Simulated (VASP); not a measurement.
# ZrTi2 (P1) in VASP: single point with PBEsol

Aim: the single point of ZrTi2 with PBEsol.

All numbers are computed with VASP 6.6.1; they aren't measurements. Logs are shortened: lines on timing, memory, paths and dates and some standing lists are left out, and cuts for length are marked.

## 1. The cell of the first run

The typed cell holds 3 atoms: a = 4.798 Å, b = 4.835 Å, c = 2.998 Å, α = 91.61°, β = 89.05°, γ = 120.17°.

## 2. Single point, PBEsol

Input file INCAR:

```
SYSTEM = ZrTi2
PREC = Accurate
ENCUT = 520
EDIFF = 1E-6
ISMEAR = 0
SIGMA = 0.1
LREAL = .FALSE.
LASPH = .TRUE.
NELM = 100
ALGO = Fast
ISIF = 2
LWAVE = .FALSE.
LCHARG = .TRUE.
GGA = PS
LELF = .TRUE.
LVHAR = .TRUE.
NBANDS = 25
```

Input file KPOINTS:

```
Automatic mesh
0
G
  8 8 10
  0 0 0
```

Input file POSCAR:

```
ZrTi2
1.0
    4.7973487965     -0.0179713632      0.0393372044
   -2.4142380553      4.1890904121     -0.0670729975
    0.0250077863     -0.0347984368      2.9980493073
Zr Ti
1 2
Direct
   -0.0278859330     -0.0043260127      0.0067747195
    0.6537206647      0.3133868414      0.4919477632
    0.3546570303      0.6749130545      0.5096248084
```

Potentials or basis: VASP PAW PBE potentials, release 64 (Zr_sv, Ti_sv).

Run with:

```sh
cat potpaw_PBE.64/Zr_sv/POTCAR potpaw_PBE.64/Ti_sv/POTCAR > POTCAR
mpirun -np 1 vasp_std > vasp.out
```

OUTCAR:

```text
SYSTEM = ZrTi2
   PREC = Accurate
   ENCUT = 520
   EDIFF = 1E-6
   ISMEAR = 0
   LREAL = .FALSE.
   LASPH = .TRUE.
   NELM = 100
   ISIF = 2
   GGA = PS

 ion  position               nearest neighbor table
   1  0.972  0.996  0.007-   3 2.97   3 2.97   2 2.99   2 3.11   2 3.19   3 3.19   2 3.21   2 3.22
                             2 3.23   3 3.24   3 3.26   3 3.34
   2  0.654  0.313  0.492-   3 2.67   3 2.76   3 2.91   1 2.99   1 3.11   1 3.19   1 3.21   1 3.22
                             1 3.23
   3  0.355  0.675  0.510-   2 2.67   2 2.76   2 2.91   1 2.97   1 2.97   1 3.19   1 3.24   1 3.26
                             1 3.34

  LATTYP: Found a triclinic cell.
 ALAT       =     5.6330227606
 B/A-ratio  =     1.4725743578
 C/A-ratio  =     0.5322818088
 COS(alpha) =     0.0028074692
 COS(beta)  =     0.5222932167
 COS(gamma) =     0.7384427827

  Lattice vectors:

 A1 = (  -2.4081185275,  -4.1363206121,  -2.9703135142)
 A2 = (  -7.1804595377,  -4.1531476857,  -0.0116014113)
 A3 = (  -0.0250077863,   0.0347984368,  -2.9980493073)

Analysis of symmetry for initial positions (statically):
=====================================================================
 Subroutine PRICEL returns:
 Original cell was already a primitive cell.

 Routine SETGRP: Setting up the symmetry group for a
 triclinic supercell.

 Subroutine GETGRP returns: Found  1 space group operations
 (whereof  1 operations were pure point group operations)
 out of a pool of  2 trial point group operations.

The static configuration has the point symmetry C_1 .

Analysis of symmetry for dynamics (positions and initial velocities):
=====================================================================
 Subroutine PRICEL returns:
 Original cell was already a primitive cell.

 Routine SETGRP: Setting up the symmetry group for a
 triclinic supercell.

 Subroutine GETGRP returns: Found  1 space group operations
 (whereof  1 operations were pure point group operations)
 out of a pool of  2 trial point group operations.

The dynamic configuration has the point symmetry C_1 .

 Subroutine INISYM returns: Found  1 space group operations
 (whereof  1 operations are pure point group operations),
 and found     1 'primitive' translations

----------------------------------------------------------------------------------------

                                     Primitive cell

  volume of cell :      60.1083

[... 89 lines left out ...]
   NELM   =    100;   NELMIN=  2; NELMDL= -5     # of ELM steps
   EDIFF  = 0.1E-05   stopping-criterion for ELM
   LREAL  =      F    real-space projection
   EDIFFG = 0.1E-04   stopping-criterion for IOM
   NSW    =      0    number of steps for IOM
   IBRION =     -1    ionic relax: 0-MD 1-quasi-New 2-CG
   NFREE  =      0    steps in history (QN), initial steepest desc. (CG)
   ISIF   =      2    stress and relaxation
   ISYM   =      2    0-nonsym 1-usesym 2-fastsym
   POTIM  = 0.5000    time-step for ionic-motion
   TEBEG  =    0.0;   TEEND  =   0.0 temperature during run
   PSTRESS=    0.0 pullay stress
   NELECT =      36.0000    total number of electrons
   NUPDOWN=      -1.0000    fix difference up-down
   EMIN   =  10.00;   EMAX   =-10.00  energy-range for DOS
   EFERMI =   0.00;   METHOD = LEGACY
   ISMEAR =     0;   SIGMA  =   0.10  broadening in eV -4-tet -1-fermi 0-gaus
   EFERMI_NEDOS =   21; number of points for ismear=-14 and -15
   IALGO  =     68    algorithm
   IMIX   =      4    mixing-type and parameters
     AMIX     =   0.40;   BMIX     =  1.00
     AMIX_MAG =   1.60;   BMIX_MAG =  1.00
  volume/ion in A,a.u.               =      20.04       135.21
  Fermi-wavevector in a.u.,A,eV,Ry     =   1.379952  2.607732 25.909151  1.904269
  Thomas-Fermi vector in A             =   2.504874
   LORBIT       =      0    0 simple, 1 ext, 2 COOP (PROOUT), +10 PAW based schemes
   GGA     = PS    functional components
   LHFCALC =     F    Hartree Fock is set to
   AEXX    =    0.0000 exact exchange contribution
   IVDW    =     0    specifies the selected vdW correction
   LEPSILON=     F    determine dielectric tensor
   LRPA    =     F    only Hartree local field effects (RPA)
 non-spin polarized calculation
 RMM-DIIS sequential band-by-band and
 Gauss-broadening in eV      SIGMA  =   0.10
  energy-cutoff  :      520.00
  volume of cell :       60.11
 maximum number of plane-waves:      1634
   NGX = 17   NGY = 17   NGZ = 11

 number of electron      36.0000005 magnetization

 Free energy of the ion-electron system (eV)
  ---------------------------------------------------
  ext. energy  EPLUGINS =         0.00000000
  ---------------------------------------------------
  free energy    TOTEN  =       -25.50428145 eV

  energy without entropy =      -25.48780562  energy(sigma->0) =      -25.49604354

 E-fermi :   7.9930     XC(G=0): -11.2823

 val. band max:        7.9909705699   @ k =   0.0000   0.3750  -0.0000
 cond. band min:       7.9945532838   @ k =  -0.2500  -0.2500   0.3000
 fundamental gap:      0.0035827140
 Fermi energy:         7.9930346056

 k-point     1 :       0.0000    0.0000    0.0000
  band No.  band energies     occupation
      1     -48.6001      2.00000
      2     -48.4879      2.00000
      3     -40.4920      2.00000
      4     -25.1120      2.00000
      5     -25.0239      2.00000
      6     -24.8312      2.00000
[... 661 lines left out ...]
     24       9.7597      0.00000
     25      10.8237      0.00000

 [... further k-points ...]

------------------------ aborting loop because EDIFF is reached ----------------------------------------

  FORCE on cell =-STRESS in cart. coord.  units (eV):
  Direction    XX          YY          ZZ          XY          YZ          ZX
  --------------------------------------------------------------------------------------
  -------------------------------------------------------------------------------------
  Total       -2.3141938     -3.0507774     -1.7348720      0.3286245      0.3165266     -0.2758733
  in kB      -61.6844505    -81.3179659    -46.2427253      8.7594310      8.4369647     -7.3533569
  external PRESSURE =     -63.0817139 kB  Pullay stress =       0.0000000 kB

 VOLUME and BASIS-vectors are now :
 -----------------------------------------------------------------------------
  energy-cutoff  :      520.00
  volume of cell :       60.11
      direct lattice vectors                 reciprocal lattice vectors
     4.797348796 -0.017971363  0.039337204     0.208902283  0.120388113 -0.000345180
    -2.414238055  4.189090412 -0.067072997     0.000873592  0.239263120  0.002769846
     0.025007786 -0.034798437  2.998049307    -0.002721449  0.003773241  0.333616715

 POSITION                                       TOTAL-FORCE (eV/Angst)
 -----------------------------------------------------------------------------------
      2.25995      4.15326     -0.00823         0.607789      0.054245     -0.136330
      2.39184      1.28394      1.47958        -0.187283      0.306114      0.127793
      0.08476      2.80316      1.49656        -0.420506     -0.360359      0.008537
 -----------------------------------------------------------------------------------
    total drift:                                0.000841     -0.000019      0.000025

  FREE ENERGIE OF THE ION-ELECTRON SYSTEM (eV)
  ---------------------------------------------------
  free  energy   TOTEN  =       -25.5042814539 eV

  energy  without entropy=      -25.4878056164  energy(sigma->0) =      -25.49604354
```

stdout:

```text
POSCAR found type information on POSCAR ZrTi
 POSCAR found :  2 types and       3 ions
 scaLAPACK will be used
 -----------------------------------------------------------------------------
|                                                                             |
|                                                                             |
[... 82 lines left out ...]
WARNING in EDDRMM: call to ZHEGV failed, returncode =   8  4     23
WARNING in EDDRMM: call to ZHEGV failed, returncode =   6  3     14
WARNING in EDDRMM: call to ZHEGV failed, returncode =   6  3     25
WARNING in EDDRMM: call to ZHEGV failed, returncode =   8  4      4
WARNING in EDDRMM: call to ZHEGV failed, returncode =   6  3     14
WARNING in EDDRMM: call to ZHEGV failed, returncode =   8  4     13
WARNING in EDDRMM: call to ZHEGV failed, returncode =   6  3     14
WARNING in EDDRMM: call to ZHEGV failed, returncode =   6  3     21
```

Run time: 32 min. Hardware: 1 thread of Intel Xeon 8259CL, shared host; peak memory 0.51 GiB.

Results:

```
Free energy            : -25.5043 eV
Pressure               : -6.3 GPa
Largest force          : 0.625 eV/Å
Band gap on the k mesh : zero (bands 18 and 19 overlap by 0.29 eV)
```

Forces in eV/Å, atoms in the order of the input:
```
Zr   0.608  0.054 -0.136
Ti  -0.187  0.306  0.128
Ti  -0.421 -0.360  0.009
```

Stress tensor (GPa, compression positive):
```
-6.17  0.88 -0.74
 0.88 -8.13  0.84
-0.74  0.84 -4.62
```

Levels at points of the mesh, in eV from the Fermi level:
```csv
k point,band 14,band 15,band 16,band 17,band 18,band 19,band 20,band 21,band 22,band 23
"(0.00, 0.00, 0.00)",-2.11,-0.95,-0.94,-0.38,-0.21,-0.12,0.73,1.32,1.40,1.44
"(0.50, 0.00, 0.00)",-3.32,-2.63,-0.53,-0.36,-0.10,0.11,0.39,0.98,1.13,1.67
"(0.00, 0.50, 0.00)",-3.28,-2.71,-0.74,-0.40,-0.26,0.29,0.65,0.96,1.25,1.63
"(0.50, 0.50, 0.00)",-3.29,-2.69,-0.66,-0.45,-0.22,0.23,0.66,0.94,1.22,1.65
"(0.00, 0.00, 0.50)",-2.00,-1.92,-1.90,-1.87,-1.75,0.76,0.96,1.05,1.39,3.68
"(0.50, 0.00, 0.50)",-2.17,-1.42,-1.24,-0.49,-0.24,0.68,0.79,0.91,1.06,1.82
"(0.00, 0.50, 0.50)",-2.29,-1.60,-1.20,-0.59,-0.47,0.25,0.76,0.88,1.26,2.42
"(0.50, 0.50, 0.50)",-2.24,-1.44,-1.27,-0.59,-0.41,0.35,0.80,0.86,1.13,2.31
```

Caveat: the cell stands under tension; the PAW data sets were made with another functional, which shifts forces and pressure a little.
